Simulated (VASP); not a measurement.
# Sb3Au (Im-3m) in VASP: relaxation of the atoms with r2SCAN

Aim: the relaxation of the atoms of Sb3Au with r2SCAN.

All numbers are computed with VASP 6.6.1; they aren't measurements. Logs are shortened: lines on timing, memory, paths and dates and some standing lists are left out, and cuts for length are marked.

## (1) The cell of the first run

The structure is cubic, space group Im-3m (No. 229). Conventional cell: a = 5.927 Å, b = 5.927 Å, c = 5.927 Å, α = 90.00°, β = 90.00°, γ = 90.00°. Within 3.9 Å of Sb (site symmetry 4/mmm) lie 4 Sb at 2.96 Å and 2 Au at 2.96 Å. Au (site symmetry m-3m) has 6 Sb at 2.96 Å within 3.9 Å.

## (2) Relaxation of the atoms, r2SCAN

The input, POSCAR:

```
Sb3Au
1.0
   -2.9633419900      2.9633419900      2.9633419900
    2.9633419900     -2.9633419900      2.9633419900
    2.9633419900      2.9633419900     -2.9633419900
Sb Au
3 1
Direct
    0.0000000000      0.5000000000      0.5000000000
    0.5000000000      0.0000000000      0.5000000000
    0.5000000000      0.5000000000      0.0000000000
    0.0000000000      0.0000000000      0.0000000000
```

The input, INCAR.step1:

```
PREC     = Accurate       # precision mode
ENCUT    = 520            # plane-wave cutoff, eV
ISMEAR   = -1             # smearing method
SIGMA    = 0.1            # smearing width, eV
LREAL    = F              # projectors in reciprocal space
LASPH    = T              # aspherical terms in the spheres
NELM     = 80             # most SCF steps
GGA      = PE             # functional
ALGO     = Normal         # electronic algorithm
EDIFF    = 1E-4           # SCF threshold, eV
LWAVE    = T              # write WAVECAR
LCHARG   = F              # write CHGCAR
```

The input, INCAR.step2:

```
PREC     = Accurate       # precision mode
ENCUT    = 520            # plane-wave cutoff, eV
EDIFF    = 1E-6           # SCF threshold, eV
ISMEAR   = -1             # smearing method
SIGMA    = 0.1            # smearing width, eV
LREAL    = F              # projectors in reciprocal space
LASPH    = T              # aspherical terms in the spheres
NELM     = 80             # most SCF steps
ALGO     = Normal         # electronic algorithm
ISIF     = 2              # what is computed and relaxed
LWAVE    = F              # write WAVECAR
LCHARG   = F              # write CHGCAR
METAGGA  = R2SCAN         # meta-GGA
LMIXTAU  = T            
IBRION   = 2              # ionic algorithm
NSW      = 50             # ionic steps
EDIFFG   = -0.01          # ionic threshold
ISTART   = 1
```

The input, KPOINTS:

```
Automatic mesh
0
Gamma
  8 8 8
```

Potentials or basis: VASP PAW PBE potentials, release 64 (Sb, Au).

Launch:

```bash
> cat potpaw_PBE.64/Sb/POTCAR potpaw_PBE.64/Au/POTCAR > POTCAR
> cp INCAR.step1 INCAR
> mpirun -np 1 vasp_std > vasp.out
> cp INCAR.step2 INCAR
> mpirun -np 1 vasp_std > vasp.out
```

OUTCAR:

```text
PREC = Accurate
   ENCUT = 520
   EDIFF = 1E-6
   ISMEAR = -1
   LREAL = F
   LASPH = T
   NELM = 80
   ISIF = 2
   METAGGA = R2SCAN
   IBRION = 2
   NSW = 50
   EDIFFG = -0.01
   ISTART = 1

 ion  position               nearest neighbor table
   1  0.000  0.500  0.500-   2 2.96   3 2.96   4 2.96   4 2.96   3 2.96   2 2.96
   2  0.500  0.000  0.500-   1 2.96   3 2.96   4 2.96   3 2.96   4 2.96   1 2.96
   3  0.500  0.500  0.000-   1 2.96   2 2.96   4 2.96   2 2.96   1 2.96   4 2.96
   4  0.000  0.000  0.000-   1 2.96   2 2.96   3 2.96   1 2.96   2 2.96   3 2.96

  LATTYP: Found a body centered cubic cell.
 ALAT       =     5.9266839800

  Lattice vectors:

 A1 = (  -2.9633419900,   2.9633419900,   2.9633419900)
 A2 = (   2.9633419900,  -2.9633419900,   2.9633419900)
 A3 = (   2.9633419900,   2.9633419900,  -2.9633419900)

Analysis of symmetry for initial positions (statically):
=====================================================================
 Subroutine PRICEL returns:
 Original cell was already a primitive cell.

 Routine SETGRP: Setting up the symmetry group for a
 body centered cubic supercell.

 Subroutine GETGRP returns: Found 48 space group operations
 (whereof 48 operations were pure point group operations)
 out of a pool of 48 trial point group operations.

The static configuration has the point symmetry O_h .

Analysis of symmetry for dynamics (positions and initial velocities):
=====================================================================
 Subroutine PRICEL returns:
 Original cell was already a primitive cell.

 Routine SETGRP: Setting up the symmetry group for a
 body centered cubic supercell.

 Subroutine GETGRP returns: Found 48 space group operations
 (whereof 48 operations were pure point group operations)
 out of a pool of 48 trial point group operations.

The dynamic configuration has the point symmetry O_h .

 Subroutine INISYM returns: Found 48 space group operations
 (whereof 48 operations are pure point group operations),
 and found     1 'primitive' translations

----------------------------------------------------------------------------------------

                                     Primitive cell

  volume of cell :     104.0891

  direct lattice vectors                    reciprocal lattice vectors
    -2.963341990  2.963341990  2.963341990     0.000000000  0.168728416  0.168728416
     2.963341990 -2.963341990  2.963341990     0.168728416  0.000000000  0.168728416
     2.963341990  2.963341990 -2.963341990     0.168728416  0.168728416  0.000000000

  length of vectors
     5.132658887  5.132658887  5.132658887     0.238618014  0.238618014  0.238618014

  position of ions in fractional coordinates (direct lattice)
     0.000000000  0.500000000  0.500000000
     0.500000000  0.000000000  0.500000000
     0.500000000  0.500000000  0.000000000
     0.000000000  0.000000000  0.000000000

  ion indices of the primitive-cell ions
   primitive index   ion index
                 1           1
                 2           2
                 3           3
                 4           4

----------------------------------------------------------------------------------------

 KPOINTS: Automatic mesh

Automatic generation of k-mesh.
 Grid dimensions read from file:
 generate k-points for:    8    8    8

 Generating k-lattice:

  Cartesian coordinates                     Fractional coordinates (reciprocal lattice)
     0.000000000  0.021091052  0.021091052     0.125000000  0.000000000  0.000000000
     0.021091052  0.000000000  0.021091052     0.000000000  0.125000000  0.000000000
     0.021091052  0.021091052  0.000000000     0.000000000  0.000000000  0.125000000

  Length of vectors
     0.029827252  0.029827252  0.029827252

  Shift w.r.t. Gamma in fractional coordinates (k-lattice)
     0.000000000  0.000000000  0.000000000

 Subroutine IBZKPT returns following result:
 ===========================================

 Found     29 irreducible k-points:

 Following reciprocal coordinates:
            Coordinates               Weight
  0.000000  0.000000  0.000000      1.000000
  0.125000  0.000000  0.000000     12.000000
  0.250000  0.000000  0.000000     12.000000
  0.375000  0.000000  0.000000     12.000000
  0.500000  0.000000  0.000000      6.000000
  0.125000  0.125000  0.000000     24.000000
[... 16 lines left out ...]
 -0.250000  0.250000  0.250000      6.000000
 -0.375000  0.375000  0.250000     24.000000
 [... further k-points ...]
   k-points           NKPTS =     29   k-points in BZ     NKDIM =     29   number of bands    NBANDS=     17
   number of dos      NEDOS =    301   number of ions     NIONS =      4
   total plane-waves  NPLWV =  64000
   dimension x,y,z NGX =    40 NGY =   40 NGZ =   40
   dimension x,y,z NGXF=    80 NGYF=   80 NGZF=   80
   ions per type =               3   1
   NGX,Y,Z   is equivalent  to a cutoff of  12.96, 12.96, 12.96 a.u.
   NGXF,Y,Z  is equivalent  to a cutoff of  25.91, 25.91, 25.91 a.u.
 SYSTEM =  unknown system
   PREC   = accura    normal or accurate (medium, high low for compatibility)
   ISTART =      1    job   : 0-new  1-cont  2-samecut
   ICHARG =      0    charge: 1-file 2-atom 10-const
   ISPIN  =      1    spin polarized calculation?
   LNONCOLLINEAR =      F non collinear calculations
   LSORBIT =      F    spin-orbit coupling
   LASPH  =      T    aspherical Exc in radial PAW
   ENCUT  =  520.0 eV  38.22 Ry    6.18 a.u.   9.54  9.54  9.54*2*pi/ulx,y,z
   NELM   =     80;   NELMIN=  2; NELMDL=  0     # of ELM steps
   EDIFF  = 0.1E-05   stopping-criterion for ELM
   LREAL  =      F    real-space projection
   EDIFFG = -.1E-01   stopping-criterion for IOM
   NSW    =     50    number of steps for IOM
   IBRION =      2    ionic relax: 0-MD 1-quasi-New 2-CG
   NFREE  =      1    steps in history (QN), initial steepest desc. (CG)
   ISIF   =      2    stress and relaxation
   ISYM   =      2    0-nonsym 1-usesym 2-fastsym
   POTIM  = 0.5000    time-step for ionic-motion
   TEBEG  =    0.0;   TEEND  =   0.0 temperature during run
   PSTRESS=    0.0 pullay stress
   NELECT =      26.0000    total number of electrons
   NUPDOWN=      -1.0000    fix difference up-down
   EMIN   =  10.00;   EMAX   =-10.00  energy-range for DOS
   EFERMI =   0.00;   METHOD = LEGACY
   ISMEAR =    -1;   SIGMA  =   0.10  broadening in eV -4-tet -1-fermi 0-gaus
   EFERMI_NEDOS =   21; number of points for ismear=-14 and -15
   IALGO  =     38    algorithm
   IMIX   =      4    mixing-type and parameters
     AMIX     =   0.40;   BMIX     =  1.00
     AMIX_MAG =   1.60;   BMIX_MAG =  1.00
  volume/ion in A,a.u.               =      26.02       175.61
  Fermi-wavevector in a.u.,A,eV,Ry     =   1.031013  1.948332 14.462829  1.062988
  Thomas-Fermi vector in A             =   2.165140
   LORBIT       =      0    0 simple, 1 ext, 2 COOP (PROOUT), +10 PAW based schemes
   METAGGA = R2SCAN    functional components
   LHFCALC =     F    Hartree Fock is set to
   AEXX    =    0.0000 exact exchange contribution
   IVDW    =     0    specifies the selected vdW correction
   LEPSILON=     F    determine dielectric tensor
   LRPA    =     F    only Hartree local field effects (RPA)
 conjugate gradient relaxation of ions
 non-spin polarized calculation
  energy-cutoff  :      520.00
  volume of cell :      104.09
 maximum number of plane-waves:      2824
 NGX is ok and might be reduce to    40
   NGX = 19   NGY = 19   NGZ = 19

 number of electron      26.0000001 magnetization

 Free energy of the ion-electron system (eV)
  ---------------------------------------------------
  ext. energy  EPLUGINS =         0.00000000
  ---------------------------------------------------
  free energy    TOTEN  =      -127.47119250 eV

  energy without entropy =     -127.39676012  energy(sigma->0) =     -127.43397631

 E-fermi :   7.6164     XC(G=0): -10.8122

 val. band max:        7.6071756276   @ k =   0.1250   0.1250   0.1250
 cond. band min:       7.6164227336   @ k =   0.2500   0.1250   0.1250
 fundamental gap:      0.0092471060
 Fermi energy:         7.6163509500

 k-point     1 :       0.0000    0.0000    0.0000
  band No.  band energies     occupation
      1      -5.3845      2.00000
      2      -0.1063      2.00000
      3      -0.1063      2.00000
      4       3.1999      2.00000
      5       3.1999      2.00000
      6       3.1999      2.00000
[... 9 lines left out ...]
     16      11.6300      0.00000
     17      11.6300      0.00000

 k-point     2 :       0.1250    0.0000    0.0000
  band No.  band energies     occupation
      1      -5.2569      2.00000
      2      -0.4966      2.00000
      3      -0.1856      2.00000
      4       2.8985      2.00000
      5       2.9900      2.00000
      6       3.2193      2.00000
[... 9 lines left out ...]
     16      11.8410      0.00000
     17      11.8785      0.00000

 k-point     3 :       0.2500    0.0000    0.0000
  band No.  band energies     occupation
      1      -4.8823      2.00000
      2      -1.3658      2.00000
      3      -0.3470      2.00000
      4       2.5457      2.00000
      5       2.7002      2.00000
      6       2.9465      2.00000
[... 9 lines left out ...]
     16      10.7072      0.00000
     17      10.9927      0.00000

 k-point     4 :       0.3750    0.0000    0.0000
  band No.  band energies     occupation
      1      -4.2960      2.00000
      2      -2.3393      2.00000
      3      -0.4783      2.00000
      4       2.1974      2.00000
      5       2.3070      2.00000
      6       2.5339      2.00000
[... 9 lines left out ...]
     16       9.6458      0.00000
     17      10.9022      0.00000
[... 343 lines left out ...]
      1      -2.7125      2.00000
      2      -2.7125      2.00000
      3      -2.7125      2.00000
      4       1.4516      2.00000
      5       2.4182      2.00000
      6       2.4182      2.00000
[... 9 lines left out ...]
     16       9.7053      0.00000
     17       9.7053      0.00000

 k-point    23 :      -0.2500    0.2500    0.2500
  band No.  band energies     occupation
      1      -4.4376      2.00000
      2      -2.1718      2.00000
      3       0.0372      2.00000
      4       2.2557      2.00000
      5       2.3081      2.00000
      6       2.3081      2.00000
[... 9 lines left out ...]
     16      12.3176      0.00000
     17      12.3844      0.00000

 k-point    24 :      -0.3750    0.3750    0.2500
  band No.  band energies     occupation
      1      -3.9452      2.00000
      2      -2.6855      2.00000
      3      -0.2953      2.00000
      4       2.1487      2.00000
      5       2.2942      2.00000
      6       2.5651      2.00000
[... 9 lines left out ...]
     16      12.0543      0.00000
     17      13.0111      0.00000

 [... further k-points ...]

------------------------ aborting loop because EDIFF is reached ----------------------------------------

  FORCE on cell =-STRESS in cart. coord.  units (eV):
  Direction    XX          YY          ZZ          XY          YZ          ZX
  --------------------------------------------------------------------------------------
  -------------------------------------------------------------------------------------
  Total       -0.2176868     -0.2176868     -0.2176868      0.0000000      0.0000000     -0.0000000
  in kB       -3.3507133     -3.3507133     -3.3507133      0.0000000      0.0000000     -0.0000000
  external PRESSURE =      -3.3507133 kB  Pullay stress =       0.0000000 kB

 VOLUME and BASIS-vectors are now :
 -----------------------------------------------------------------------------
  energy-cutoff  :      520.00
  volume of cell :      104.09
      direct lattice vectors                 reciprocal lattice vectors
    -2.963341990  2.963341990  2.963341990     0.000000000  0.168728416  0.168728416
     2.963341990 -2.963341990  2.963341990     0.168728416  0.000000000  0.168728416
     2.963341990  2.963341990 -2.963341990     0.168728416  0.168728416  0.000000000

 POSITION                                       TOTAL-FORCE (eV/Angst)
 -----------------------------------------------------------------------------------
      2.96334      0.00000      0.00000         0.000000      0.000000      0.000000
      0.00000      2.96334      0.00000         0.000000     -0.000000     -0.000000
      0.00000      0.00000      2.96334        -0.000000      0.000000     -0.000000
      0.00000      0.00000      0.00000        -0.000000     -0.000000      0.000000
 -----------------------------------------------------------------------------------
    total drift:                               -0.000000      0.000000      0.000000

  FREE ENERGIE OF THE ION-ELECTRON SYSTEM (eV)
  ---------------------------------------------------
  free  energy   TOTEN  =      -127.4711924970 eV

  energy  without entropy=     -127.3967601153  energy(sigma->0) =     -127.43397631

 reached required accuracy - stopping structural energy minimisation
```

Run time: 95 s. Hardware: 1 thread of Intel Xeon 6975P-C (Granite Rapids), shared host; peak memory 0.28 GiB.

Results:

| Item | Value |
| --- | --- |
| Free energy | -127.4712 eV |
| Pressure after relaxing | -0.3 GPa |
| Band gap on the k mesh | zero (bands 13 and 14 overlap by 3.17 eV) |

Final structure:
```yaml
crystal:
  lattice:
    - [-2.96334, 2.96334, 2.96334]
    - [2.96334, -2.96334, 2.96334]
    - [2.96334, 2.96334, -2.96334]
  atoms:
    - { symbol: Sb, position: [0.00000, 0.50000, 0.50000] }
    - { symbol: Sb, position: [0.50000, 0.00000, 0.50000] }
    - { symbol: Sb, position: [0.50000, 0.50000, 0.00000] }
    - { symbol: Au, position: [0.00000, 0.00000, 0.00000] }
```

Levels at points of the mesh, in eV from the Fermi level:
| k point | band 9 | band 10 | band 11 | band 12 | band 13 | band 14 | band 15 | band 16 | band 17 |
| --- | --- | --- | --- | --- | --- | --- | --- | --- | --- |
| (0.00, 0.00, 0.00) | -4.11 | -3.53 | -3.53 | -1.73 | -1.73 | -1.73 | -1.04 | 4.01 | 4.01 |
| (0.50, 0.00, 0.00) | -3.31 | -3.21 | -2.43 | -0.64 | -0.06 | 0.08 | 1.29 | 2.82 | 5.05 |
| (0.50, 0.50, 0.50) | -4.26 | -3.87 | -3.87 | -0.24 | -0.24 | -0.24 | 0.67 | 6.76 | 6.76 |

Caveat: the relaxation stopped at its first step, so nothing moved; the PAW data sets were made with another functional, which shifts forces and pressure a little; spin-orbit coupling is left out, which moves the levels of the heavy elements.
